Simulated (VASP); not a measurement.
# Ba2CuWO6 (I4/m) in VASP: single point with r2SCAN

Aim: the single point of Ba2CuWO6 with r2SCAN.

Program: VASP 6.6.1. These are calculated values, not measurements. Logs are shortened: lines on timing, memory, paths and dates and some standing lists are left out, and cuts for length are marked.

## Step 1: The cell of the first run

It takes space group I4/m (No. 87, tetragonal). Conventional cell: a = 5.631 Å, b = 5.631 Å, c = 8.740 Å, α = 90.00°, β = 90.00°, γ = 90.00°. Within 3.7 Å of Ba (site symmetry -4) lie 12 O at 2.83 to 3.05 Å and 4 Cu at 3.56 Å and 4 W at 3.56 Å. Within 2.7 Å of Cu (site symmetry 4/m) lie 6 O at 2.04 to 2.45 Å. Within 2.5 Å of W (site symmetry 4/m) lie 6 O at 1.92 to 1.96 Å. Within 2.6 Å of O (site symmetry m) lie 1 W at 1.96 Å and 1 Cu at 2.04 Å. O (site symmetry 4) has 1 W at 1.92 Å and 1 Cu at 2.45 Å within 2.5 Å.

## Step 2: Single point, r2SCAN

File POSCAR:

```
Ba2CuWO6
1.0
    0.0000000000      5.6312680000      0.0000000000
    5.6312680000      0.0000000000      0.0000000000
    2.8156340000      2.8156340000     -4.3701990000
Ba Cu W O
2 1 1 6
Direct
    0.7500000000      0.2500000000      0.5000000000
    0.2500000000      0.7500000000      0.5000000000
    0.0000000000      0.0000000000      0.0000000000
    0.5000000000      0.5000000000      0.0000000000
    0.2380000000      0.2720000000      0.0000000000
    0.2720000000      0.7620000000      0.0000000000
    0.7620000000      0.7280000000      0.0000000000
    0.7280000000      0.2380000000      0.0000000000
    0.2800000000      0.2800000000      0.4400000000
    0.7200000000      0.7200000000      0.5600000000
```

File INCAR.step1:

```
SYSTEM = Ba2CuWO6
ALGO = Normal ; EDIFF = 1E-4
ENCUT = 520 ; GGA = PE
ISMEAR = 0 ; LASPH = .TRUE.
LCHARG = .FALSE. ; LREAL = .FALSE.
LWAVE = .TRUE. ; NBANDS = 52
NELM = 100 ; PREC = Accurate
SIGMA = 0.2152
```

File INCAR.step2:

```
SYSTEM = Ba2CuWO6
ALGO = Normal ; EDIFF = 1E-7
ENCUT = 520 ; ISIF = 2
ISMEAR = 0 ; ISTART = 1
LASPH = .TRUE. ; LCHARG = .FALSE.
LMIXTAU = .TRUE. ; LREAL = .FALSE.
LWAVE = .FALSE. ; METAGGA = R2SCAN
NBANDS = 52 ; NELM = 100
PREC = Accurate ; SIGMA = 0.2152
```

File KPOINTS:

```
k-points
0
G
  6 6 6
  0 0 0
```

Potentials or basis: VASP PAW PBE potentials, release 64 (Ba_sv, Cu, W_sv, O).

Run with:

```bash
$ cat potpaw_PBE.64/Ba_sv/POTCAR potpaw_PBE.64/Cu/POTCAR potpaw_PBE.64/W_sv/POTCAR potpaw_PBE.64/O/POTCAR > POTCAR
$ cp INCAR.step1 INCAR
$ mpirun -np 1 vasp_std > vasp.out
$ cp INCAR.step2 INCAR
$ mpirun -np 1 vasp_std > vasp.out
```

OUTCAR:

```text
SYSTEM = Ba2CuWO6
   EDIFF = 1E-7
   ENCUT = 520
   ISIF = 2
   ISMEAR = 0
   ISTART = 1
   LASPH = .TRUE.
   LREAL = .FALSE.
   METAGGA = R2SCAN
   NELM = 100
   PREC = Accurate

 ion  position               nearest neighbor table
   1  0.750  0.250  0.500-   9 2.83   9 2.83  10 2.83  10 2.83   8 2.87   5 2.87   7 2.87   6 2.87
                             8 3.05   7 3.05   6 3.05   5 3.05   4 3.56   3 3.56   3 3.56   4 3.56
   2  0.250  0.750  0.500-   9 2.83   9 2.83  10 2.83  10 2.83   7 2.87   6 2.87   8 2.87   5 2.87
                             5 3.05   7 3.05   6 3.05   8 3.05   3 3.56   4 3.56   3 3.56   3 3.56
   3  0.000  0.000  0.000-   5 2.04   6 2.04   7 2.04   8 2.04   1 3.56   2 3.56   1 3.56   2 3.56
                             1 3.56   2 3.56   1 3.56   2 3.56
   4  0.500  0.500  0.000-   9 1.92  10 1.92   7 1.96   8 1.96   5 1.96   6 1.96   1 3.56   2 3.56
                             2 3.56   1 3.56   1 3.56   2 3.56   2 3.56   1 3.56
   5  0.238  0.272  0.000-   4 1.96   3 2.04   1 2.87   2 2.87   1 3.05   2 3.05
   6  0.272  0.762  0.000-   4 1.96   3 2.04   2 2.87   1 2.87   2 3.05   1 3.05
   7  0.762  0.728  0.000-   4 1.96   3 2.04   1 2.87   2 2.87   1 3.05   2 3.05
   8  0.728  0.238  0.000-   4 1.96   3 2.04   2 2.87   1 2.87   2 3.05   1 3.05
   9  0.280  0.280  0.440-   4 1.92   2 2.83   1 2.83   2 2.83   1 2.83
  10  0.720  0.720  0.560-   4 1.92   1 2.83   1 2.83   2 2.83   2 2.83

  LATTYP: Found a body centered tetragonal cell.
 ALAT       =     5.6312680000
 C/A-ratio  =     1.5521189899

  Lattice vectors:

 A1 = (  -2.8156340000,   2.8156340000,   4.3701990000)
 A2 = (   2.8156340000,  -2.8156340000,   4.3701990000)
 A3 = (   2.8156340000,   2.8156340000,  -4.3701990000)

Analysis of symmetry for initial positions (statically):
=====================================================================
 Subroutine PRICEL returns:
 Original cell was already a primitive cell.

 Routine SETGRP: Setting up the symmetry group for a
 body centered tetragonal supercell.

 Subroutine GETGRP returns: Found  8 space group operations
 (whereof  8 operations were pure point group operations)
 out of a pool of 16 trial point group operations.

The static configuration has the point symmetry C_4h.

Analysis of symmetry for dynamics (positions and initial velocities):
=====================================================================
 Subroutine PRICEL returns:
 Original cell was already a primitive cell.

 Routine SETGRP: Setting up the symmetry group for a
 body centered tetragonal supercell.

 Subroutine GETGRP returns: Found  8 space group operations
 (whereof  8 operations were pure point group operations)
 out of a pool of 16 trial point group operations.

The dynamic configuration has the point symmetry C_4h.

 Subroutine INISYM returns: Found  8 space group operations
 (whereof  8 operations are pure point group operations),
 and found     1 'primitive' translations

----------------------------------------------------------------------------------------

                                     Primitive cell

  volume of cell :     138.5842

  direct lattice vectors                    reciprocal lattice vectors
     0.000000000  5.631268000  0.000000000     0.000000000  0.177579899  0.114411266
     5.631268000  0.000000000  0.000000000     0.177579899  0.000000000  0.114411266
     2.815634000  2.815634000 -4.370199000     0.000000000  0.000000000 -0.228822532

  length of vectors
     5.631268000  5.631268000  5.912210157     0.211245256  0.211245256  0.228822532

  position of ions in fractional coordinates (direct lattice)
     0.750000000  0.250000000  0.500000000
     0.250000000  0.750000000  0.500000000
     0.000000000  0.000000000  0.000000000
     0.500000000  0.500000000  0.000000000
     0.238000000  0.272000000  0.000000000
     0.272000000  0.762000000  0.000000000
     0.762000000  0.728000000  0.000000000
     0.728000000  0.238000000  0.000000000
     0.280000000  0.280000000  0.440000000
     0.720000000  0.720000000  0.560000000

  ion indices of the primitive-cell ions
   primitive index   ion index
                 1           1
                 2           2
                 3           3
                 4           4
                 5           5
                 6           6
                 7           7
                 8           8
                 9           9
                10          10

----------------------------------------------------------------------------------------

 KPOINTS: k-points

Automatic generation of k-mesh.
 Grid dimensions read from file:
 generate k-points for:    6    6    6

 Generating k-lattice:

  Cartesian coordinates                     Fractional coordinates (reciprocal lattice)
     0.000000000  0.029596650  0.019068544     0.166666667  0.000000000  0.000000000
     0.029596650  0.000000000  0.019068544     0.000000000  0.166666667  0.000000000
     0.000000000  0.000000000 -0.038137089     0.000000000  0.000000000  0.166666667

  Length of vectors
     0.035207543  0.035207543  0.038137089

  Shift w.r.t. Gamma in fractional coordinates (k-lattice)
     0.000000000  0.000000000  0.000000000

 Subroutine IBZKPT returns following result:
 ===========================================

 Found     36 irreducible k-points:

 Following reciprocal coordinates:
            Coordinates               Weight
  0.000000  0.000000  0.000000      1.000000
  0.166667  0.000000  0.000000      8.000000
  0.333333  0.000000  0.000000      8.000000
  0.500000  0.000000 -0.000000      4.000000
  0.166667  0.166667  0.000000      8.000000
  0.333333  0.166667  0.000000      8.000000
[... 16 lines left out ...]
  0.333333  0.333333  0.166667      8.000000
  0.500000  0.333333  0.166667      8.000000
 [... further k-points ...]
   k-points           NKPTS =     36   k-points in BZ     NKDIM =     36   number of bands    NBANDS=     52
   number of dos      NEDOS =    301   number of ions     NIONS =     10
   total plane-waves  NPLWV =  84672
   dimension x,y,z NGX =    42 NGY =   42 NGZ =   48
   dimension x,y,z NGXF=    84 NGYF=   84 NGZF=   96
   ions per type =               2   1   1   6
   NGX,Y,Z   is equivalent  to a cutoff of  12.40, 12.40, 13.50 a.u.
   NGXF,Y,Z  is equivalent  to a cutoff of  24.80, 24.80, 26.99 a.u.
 SYSTEM =  Ba2CuWO6
   PREC   = accura    normal or accurate (medium, high low for compatibility)
   ISTART =      1    job   : 0-new  1-cont  2-samecut
   ICHARG =      0    charge: 1-file 2-atom 10-const
   ISPIN  =      1    spin polarized calculation?
   LNONCOLLINEAR =      F non collinear calculations
   LSORBIT =      F    spin-orbit coupling
   LASPH  =      T    aspherical Exc in radial PAW
   ENCUT  =  520.0 eV  38.22 Ry    6.18 a.u.  10.47 10.47 10.99*2*pi/ulx,y,z
   NELM   =    100;   NELMIN=  2; NELMDL=  0     # of ELM steps
   EDIFF  = 0.1E-06   stopping-criterion for ELM
   LREAL  =      F    real-space projection
   EDIFFG = 0.1E-05   stopping-criterion for IOM
   NSW    =      0    number of steps for IOM
   IBRION =     -1    ionic relax: 0-MD 1-quasi-New 2-CG
   NFREE  =      0    steps in history (QN), initial steepest desc. (CG)
   ISIF   =      2    stress and relaxation
   ISYM   =      2    0-nonsym 1-usesym 2-fastsym
   POTIM  = 0.5000    time-step for ionic-motion
   TEBEG  =    0.0;   TEEND  =   0.0 temperature during run
   PSTRESS=    0.0 pullay stress
   NELECT =      81.0000    total number of electrons
   NUPDOWN=      -1.0000    fix difference up-down
   EMIN   =  10.00;   EMAX   =-10.00  energy-range for DOS
   EFERMI =   0.00;   METHOD = LEGACY
   ISMEAR =     0;   SIGMA  =   0.22  broadening in eV -4-tet -1-fermi 0-gaus
   EFERMI_NEDOS =   21; number of points for ismear=-14 and -15
   IALGO  =     38    algorithm
   IMIX   =      4    mixing-type and parameters
     AMIX     =   0.40;   BMIX     =  1.00
     AMIX_MAG =   1.60;   BMIX_MAG =  1.00
  volume/ion in A,a.u.               =      13.86        93.52
  Fermi-wavevector in a.u.,A,eV,Ry     =   1.368775  2.586609 25.491116  1.873544
  Thomas-Fermi vector in A             =   2.494709
   LORBIT       =      0    0 simple, 1 ext, 2 COOP (PROOUT), +10 PAW based schemes
   METAGGA = R2SCAN    functional components
   LHFCALC =     F    Hartree Fock is set to
   AEXX    =    0.0000 exact exchange contribution
   IVDW    =     0    specifies the selected vdW correction
   LEPSILON=     F    determine dielectric tensor
   LRPA    =     F    only Hartree local field effects (RPA)
 non-spin polarized calculation
 Gauss-broadening in eV      SIGMA  =   0.22
  energy-cutoff  :      520.00
  volume of cell :      138.58
 maximum number of plane-waves:      3760
 NGX is ok and might be reduce to    42
   NGX = 21   NGY = 21   NGZ = 21

 number of electron      80.9999993 magnetization

 Free energy of the ion-electron system (eV)
  ---------------------------------------------------
  ext. energy  EPLUGINS =         0.00000000
  ---------------------------------------------------
  free energy    TOTEN  =      -175.26416787 eV

  energy without entropy =     -175.21033639  energy(sigma->0) =     -175.23725213

 E-fermi :   3.6104     XC(G=0): -11.5776

 val. band max:        3.5574543198   @ k =   0.3333   0.3333   0.1667
 cond. band min:       3.6831581726   @ k =  -0.1667  -0.3333   0.1667
 fundamental gap:      0.1257038529
 Fermi energy:         3.6103643918

 k-point     1 :       0.0000    0.0000    0.0000
  band No.  band energies     occupation
      1     -73.7210      2.00000
      2     -37.2276      2.00000
      3     -37.2276      2.00000
      4     -37.1937      2.00000
      5     -23.1080      2.00000
      6     -22.9022      2.00000
[... 44 lines left out ...]
     51      11.4645      0.00000
     52      11.4646      0.00000

 k-point     2 :       0.1667    0.0000    0.0000
  band No.  band energies     occupation
      1     -73.7210      2.00000
      2     -37.2276      2.00000
      3     -37.2276      2.00000
      4     -37.1937      2.00000
      5     -23.0904      2.00000
      6     -22.9130      2.00000
[... 44 lines left out ...]
     51      11.4964      0.00000
     52      11.5287      0.00000

 k-point     3 :       0.3333    0.0000    0.0000
  band No.  band energies     occupation
      1     -73.7210      2.00000
      2     -37.2277      2.00000
      3     -37.2276      2.00000
      4     -37.1938      2.00000
      5     -23.0457      2.00000
      6     -22.9440      2.00000
[... 44 lines left out ...]
     51      11.4458      0.00000
     52      11.6376      0.00000
[... 1046 lines left out ...]
 k-point    23 :       0.3333    0.3333    0.1667
  band No.  band energies     occupation
      1     -73.7210      2.00000
      2     -37.2278      2.00000
      3     -37.2277      2.00000
      4     -37.1938      2.00000
      5     -23.0181      2.00000
      6     -22.9593      2.00000
[... 44 lines left out ...]
     51      11.3757      0.00000
     52      11.5452      0.00000

 k-point    24 :       0.5000    0.3333    0.1667
  band No.  band energies     occupation
      1     -73.7210      2.00000
      2     -37.2278      2.00000
      3     -37.2277      2.00000
      4     -37.1938      2.00000
      5     -22.9865      2.00000
      6     -22.9854      2.00000
[... 44 lines left out ...]
     51      11.6423      0.00000
     52      11.7116      0.00000

 [... further k-points ...]
[... 5 lines left out ...]
  --------------------------------------------------------------------------------------
  -------------------------------------------------------------------------------------
  Total       -3.0367785     -3.0367785     -0.9952608      0.0000094     -0.0000000      0.0000000
  in kB      -35.1083231    -35.1083231    -11.5062516      0.0001090     -0.0000000      0.0000000
  external PRESSURE =     -27.2409659 kB  Pullay stress =       0.0000000 kB

 VOLUME and BASIS-vectors are now :
 -----------------------------------------------------------------------------
  energy-cutoff  :      520.00
  volume of cell :      138.58
      direct lattice vectors                 reciprocal lattice vectors
     0.000000000  5.631268000  0.000000000     0.000000000  0.177579899  0.114411266
     5.631268000  0.000000000  0.000000000     0.177579899  0.000000000  0.114411266
     2.815634000  2.815634000 -4.370199000     0.000000000  0.000000000 -0.228822532

 POSITION                                       TOTAL-FORCE (eV/Angst)
 -----------------------------------------------------------------------------------
      2.81563      5.63127     -2.18510         0.000000     -0.000000      0.000000
      5.63127      2.81563     -2.18510         0.000000     -0.000000      0.000000
      0.00000      0.00000      0.00000         0.000000     -0.000000      0.000000
      2.81563      2.81563      0.00000         0.000000     -0.000000      0.000000
      1.53170      1.34024      0.00000         0.018993      0.187544      0.000000
      4.29103      1.53170      0.00000        -0.187544      0.018993      0.000000
      4.09956      4.29103      0.00000        -0.018993     -0.187544      0.000000
      1.34024      4.09956      0.00000         0.187544     -0.018993      0.000000
      2.81563      2.81563     -1.92289        -0.000000     -0.000000      0.207931
      5.63127      5.63127     -2.44731         0.000000      0.000000     -0.207931
 -----------------------------------------------------------------------------------
    total drift:                               -0.000000      0.000000      0.000000

  FREE ENERGIE OF THE ION-ELECTRON SYSTEM (eV)
  ---------------------------------------------------
  free  energy   TOTEN  =      -175.2641678668 eV

  energy  without entropy=     -175.2103363878  energy(sigma->0) =     -175.23725213
```

Run time: 47 min. Hardware: 1 thread of Intel Xeon 8259CL, shared host; peak memory 0.48 GiB.

Results:

- Free energy: -175.2642 eV
- Pressure: -2.7 GPa
- Largest force: 0.208 eV/Å
- Band gap on the k mesh: zero (an odd number of electrons rules out a gap without spin polarisation)

Forces on the atoms (eV/Å):
```
Ba   0.000  0.000  0.000
Ba   0.000  0.000  0.000
Cu   0.000  0.000  0.000
W    0.000  0.000  0.000
O    0.019  0.188  0.000
O   -0.188  0.019  0.000
O   -0.019 -0.188  0.000
O    0.188 -0.019  0.000
O    0.000  0.000  0.208
O    0.000  0.000 -0.208
```

Stress tensor (GPa, compression positive):
```
-3.51  0.00  0.00
 0.00 -3.51  0.00
 0.00  0.00 -1.15
```

Caveat: the PAW data sets were made with another functional, which shifts forces and pressure a little; spin-orbit coupling is left out, which moves the levels of the heavy elements; an odd number of electrons without spin polarisation forces a metal; a magnetic or distorted state may lie lower; semilocal functionals often make such compounds metallic where correlation or magnetic order opens a gap, which also shifts bond lengths. With open d or f shells a metallic result of r2SCAN can be an artefact of self-interaction; +U or a hybrid may open a gap.

The gap in the log of VASP goes by the Fermi energy; the results here count the filled bands.